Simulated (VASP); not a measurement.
# K (Im-3m) in VASP: further runs, part 2 of 2

VASP 6.6.1.

## (3) Single point, PBE

INCAR reads:

```
PREC = Accurate ; ENCUT = 520
EDIFF = 1E-6 ; ISMEAR = -1
SIGMA = 0.08 ; LREAL = F
LASPH = T ; NELM = 100
ALGO = Normal ; ISIF = 2
LWAVE = F ; LCHARG = F
GGA = PE ; NBANDS = 10
```

KPOINTS reads:

```
regular mesh
0
Gamma
  12 12 12
```

POSCAR reads:

```
K
1.0
   -2.6427280647      2.6427280647      2.6427280647
    2.6427280647     -2.6427280647      2.6427280647
    2.6427280647      2.6427280647     -2.6427280647
K
1
Direct
    0.0000000000      0.0000000000      0.0000000000
```

Potentials or basis: VASP PAW PBE potentials, release 64 (K_sv).

On the command line:

```sh
cat potpaw_PBE.64/K_sv/POTCAR > POTCAR
mpirun -np 1 vasp_std > vasp.out
```

OUTCAR:

```text
PREC = Accurate
   ENCUT = 520
   EDIFF = 1E-6
   ISMEAR = -1
   LREAL = F
   LASPH = T
   NELM = 100
   ISIF = 2
   GGA = PE

 ion  position               nearest neighbor table
   1  0.000  0.000  0.000-

  LATTYP: Found a body centered cubic cell.
 ALAT       =     5.2854561294

  Lattice vectors:

 A1 = (  -2.6427280647,   2.6427280647,   2.6427280647)
 A2 = (   2.6427280647,  -2.6427280647,   2.6427280647)
 A3 = (   2.6427280647,   2.6427280647,  -2.6427280647)

Analysis of symmetry for initial positions (statically):
=====================================================================
 Subroutine PRICEL returns:
 Original cell was already a primitive cell.

 Routine SETGRP: Setting up the symmetry group for a
 body centered cubic supercell.

 Subroutine GETGRP returns: Found 48 space group operations
 (whereof 48 operations were pure point group operations)
 out of a pool of 48 trial point group operations.

The static configuration has the point symmetry O_h .

Analysis of symmetry for dynamics (positions and initial velocities):
=====================================================================
 Subroutine PRICEL returns:
 Original cell was already a primitive cell.

 Routine SETGRP: Setting up the symmetry group for a
 body centered cubic supercell.

 Subroutine GETGRP returns: Found 48 space group operations
 (whereof 48 operations were pure point group operations)
 out of a pool of 48 trial point group operations.

The dynamic configuration has the point symmetry O_h .

 Subroutine INISYM returns: Found 48 space group operations
 (whereof 48 operations are pure point group operations),
 and found     1 'primitive' translations

----------------------------------------------------------------------------------------

                                     Primitive cell
[... 112 lines left out ...]
  Thomas-Fermi vector in A             =   1.921154
   LORBIT       =      0    0 simple, 1 ext, 2 COOP (PROOUT), +10 PAW based schemes
   GGA     = PE    functional components
   LHFCALC =     F    Hartree Fock is set to
   AEXX    =    0.0000 exact exchange contribution
   IVDW    =     0    specifies the selected vdW correction
   LEPSILON=     F    determine dielectric tensor
   LRPA    =     F    only Hartree local field effects (RPA)
 non-spin polarized calculation
  energy-cutoff  :      520.00
  volume of cell :       73.83
 maximum number of plane-waves:      2006
 NGX is ok and might be reduce to    36
   NGX = 17   NGY = 17   NGZ = 17

 number of electron       9.0000001 magnetization

 Free energy of the ion-electron system (eV)
  ---------------------------------------------------
  ext. energy  EPLUGINS =         0.00000000
  ---------------------------------------------------
  free energy    TOTEN  =        -1.05518872 eV

  energy without entropy =       -1.03808036  energy(sigma->0) =       -1.04663454

 E-fermi :  -0.1314     XC(G=0):  -5.6422

 val. band max:       -0.1607950782   @ k =   0.2500   0.2500   0.0000
 cond. band min:      -0.0950208923   @ k =   0.3333   0.1667   0.0000
 fundamental gap:      0.0657741859
 Fermi energy:        -0.1313872844

 k-point     1 :       0.0000    0.0000    0.0000
  band No.  band energies     occupation
      1     -32.2620      2.00000
      2     -15.7119      2.00000
      3     -15.7119      2.00000
      4     -15.7119      2.00000
      5      -2.2790      2.00000
      6       4.1626      0.00000
      7       4.1626      0.00000
      8       4.1626      0.00000
      9       5.0695      0.00000
     10       5.0695      0.00000
[... 287 lines left out ...]
 k-point    24 :       0.4167    0.0833    0.0833
  band No.  band energies     occupation
      1     -32.2580      2.00000
      2     -15.7738      2.00000
      3     -15.7369      2.00000
      4     -15.7161      2.00000
      5       0.4926      0.00082
      6       0.6432      0.00012
      7       2.6453      0.00000
      8       4.4559      0.00000
      9       5.5789      0.00000
     10       5.6160      0.00000

 [... further k-points ...]

------------------------ aborting loop because EDIFF is reached ----------------------------------------

  FORCE on cell =-STRESS in cart. coord.  units (eV):
  Direction    XX          YY          ZZ          XY          YZ          ZX
  --------------------------------------------------------------------------------------
  -------------------------------------------------------------------------------------
  Total       -0.0037102     -0.0037102     -0.0037102     -0.0000000      0.0000000      0.0000000
  in kB       -0.0805167     -0.0805167     -0.0805167     -0.0000000      0.0000000      0.0000000
  external PRESSURE =      -0.0805167 kB  Pullay stress =       0.0000000 kB

 VOLUME and BASIS-vectors are now :
 -----------------------------------------------------------------------------
  energy-cutoff  :      520.00
  volume of cell :       73.83
      direct lattice vectors                 reciprocal lattice vectors
    -2.642728065  2.642728065  2.642728065     0.000000000  0.189198430  0.189198430
     2.642728065 -2.642728065  2.642728065     0.189198430  0.000000000  0.189198430
     2.642728065  2.642728065 -2.642728065     0.189198430  0.189198430  0.000000000

 POSITION                                       TOTAL-FORCE (eV/Angst)
 -----------------------------------------------------------------------------------
      0.00000      0.00000      0.00000        -0.000000      0.000000     -0.000000
 -----------------------------------------------------------------------------------
    total drift:                               -0.000000      0.000000      0.000000

  FREE ENERGIE OF THE ION-ELECTRON SYSTEM (eV)
  ---------------------------------------------------
  free  energy   TOTEN  =        -1.0551887171 eV

  energy  without entropy=       -1.0380803597  energy(sigma->0) =       -1.04663454
```

stdout:

```text
POSCAR found type information on POSCAR K
 POSCAR found :  1 types and       1 ions
 scaLAPACK will be used
 LDA part: xc-table for (Slater+PW92), standard interpolation
 POSCAR, INCAR and KPOINTS ok, starting setup
 FFT: planning ... GRIDC
 FFT: planning ... GRID_SOFT
 FFT: planning ... GRID
 WAVECAR not read
 entering main loop
```

Wall time 17 s (1 thread of Intel Xeon 6975P-C (Granite Rapids), shared host); peak memory 0.22 GiB.

Results:

```
Free energy            : -1.0552 eV
Pressure               : 0.0 GPa
Band gap on the k mesh : none (metal or under the smearing width)
```

## (4) Relaxation of cell and atoms, PBE

INCAR reads:

```
PREC = Accurate
ENCUT = 600
EDIFF = 1E-6
ISMEAR = -1
SIGMA = 0.08
LREAL = F
LASPH = T
NELM = 100
ALGO = Normal
ISIF = 3
LWAVE = F
LCHARG = F
GGA = PE
IBRION = 2
NSW = 70
EDIFFG = -0.01
```

KPOINTS reads:

```
Automatic mesh
0
Gamma
  12 12 12
```

POSCAR reads:

```
K
1.0
   -2.6640000000      2.6640000000      2.6640000000
    2.6640000000     -2.6640000000      2.6640000000
    2.6640000000      2.6640000000     -2.6640000000
K
1
Direct
    0.0000000000      0.0000000000      0.0000000000
```

Potentials or basis: VASP PAW PBE potentials, release 64 (K_sv).

On the command line:

```sh
cat potpaw_PBE.64/K_sv/POTCAR > POTCAR
mpirun -np 1 vasp_std > vasp.out
```

OUTCAR:

```text
PREC = Accurate
   ENCUT = 600
   EDIFF = 1E-6
   ISMEAR = -1
   LREAL = F
   LASPH = T
   NELM = 100
   ISIF = 3
   GGA = PE
   IBRION = 2
   NSW = 70
   EDIFFG = -0.01

 ion  position               nearest neighbor table
   1  0.000  0.000  0.000-

  LATTYP: Found a body centered cubic cell.
 ALAT       =     5.3280000000

  Lattice vectors:

 A1 = (  -2.6640000000,   2.6640000000,   2.6640000000)
 A2 = (   2.6640000000,  -2.6640000000,   2.6640000000)
 A3 = (   2.6640000000,   2.6640000000,  -2.6640000000)

Analysis of symmetry for initial positions (statically):
=====================================================================
 Subroutine PRICEL returns:
[... 255 lines left out ...]
 cond. band min:      -0.1006308196   @ k =   0.3333   0.1667  -0.0000
 fundamental gap:      0.0657312998
 Fermi energy:        -0.1369254898

 k-point     1 :       0.0000    0.0000    0.0000
  band No.  band energies     occupation
      1     -32.2687      2.00000
      2     -15.7190      2.00000
      3     -15.7190      2.00000
      4     -15.7190      2.00000
      5      -2.2812      2.00000
      6       4.1548      0.00000
      7       4.1548      0.00000
      8       4.1548      0.00000
[... 243 lines left out ...]
 k-point    24 :       0.4167    0.0833    0.0833
  band No.  band energies     occupation
      1     -32.2647      2.00000
      2     -15.7804      2.00000
      3     -15.7438      2.00000
      4     -15.7231      2.00000
      5       0.4869      0.00082
      6       0.6364      0.00013
      7       2.6388      0.00000
      8       4.4430      0.00000

 [... further k-points ...]

------------------------ aborting loop because EDIFF is reached ----------------------------------------

  FORCE on cell =-STRESS in cart. coord.  units (eV):
  Direction    XX          YY          ZZ          XY          YZ          ZX
  --------------------------------------------------------------------------------------
  -------------------------------------------------------------------------------------
  Total       -0.0010735     -0.0010735     -0.0010735     -0.0000000     -0.0000000      0.0000000
  in kB       -0.0232412     -0.0232412     -0.0232412     -0.0000000     -0.0000000      0.0000000
  external PRESSURE =      -0.0232412 kB  Pullay stress =       0.0000000 kB
[... 16 lines left out ...]
  FREE ENERGIE OF THE ION-ELECTRON SYSTEM (eV)
  ---------------------------------------------------
  free  energy   TOTEN  =        -1.0553152627 eV

  energy  without entropy=       -1.0381915303  energy(sigma->0) =       -1.04675340

 reached required accuracy - stopping structural energy minimisation
```

It took 44 s on 1 thread of Intel Xeon 6975P-C (Granite Rapids), shared host; peak memory 0.27 GiB.

What came out:

* Free energy: -1.0553 eV
* Relaxed volume: 74.00 Å³/atom
* Relaxed cell: a = 4.581 Å, b = 4.581 Å, c = 4.581 Å, α = 109.47°, β = 109.47°, γ = 109.47°
* Space group after relaxing (to 0.05 Å): Im-3m (No. 229)
* Energy gained by relaxing: 0.4 meV/atom
* Ionic steps: 3
* Pressure after relaxing: 0.0 GPa
* Band gap on the k mesh: none (metal or under the smearing width)

Step by step:
| step | energy change (eV) | largest force (eV/Å) | pressure (GPa) | volume (Å³) |
| --- | --- | --- | --- | --- |
| 1 | 0.0000 | 0.0000 | -0.08 | 75.62 |
| 2 | -0.0002 | 0.0000 | -0.06 | 75.21 |
| 3 | -0.0004 | 0.0000 | 0.00 | 74.00 |

Final structure:
```
K
1.0
    -2.64481    2.64481    2.64481
     2.64481   -2.64481    2.64481
     2.64481    2.64481   -2.64481
K
1
Direct
  0.00000 0.00000 0.00000
```

## (5) Overview

```csv
task,level,cell,k mesh,cutoff (eV),gap on the mesh (eV),pressure (GPa)
single point,PBEsol,"Im-3m, 75.62 Å³/atom",6 × 6 × 6,520,none,-0.2
single point,PBE,"Im-3m, 73.83 Å³/atom",12 × 12 × 12,520,none,0.0
relaxation of cell and atoms,PBE,relaxed,12 × 12 × 12,600,none,0.0
```

Alike in all rows: potentials or basis VASP PAW PBE potentials, release 64 (K_sv); no spin polarisation; smearing fermi-dirac 0.08 eV.

Caveats: the PAW data sets were made with another functional, which shifts forces and pressure a little (some runs).

Absolute energies hang on the potentials; compare differences alone.
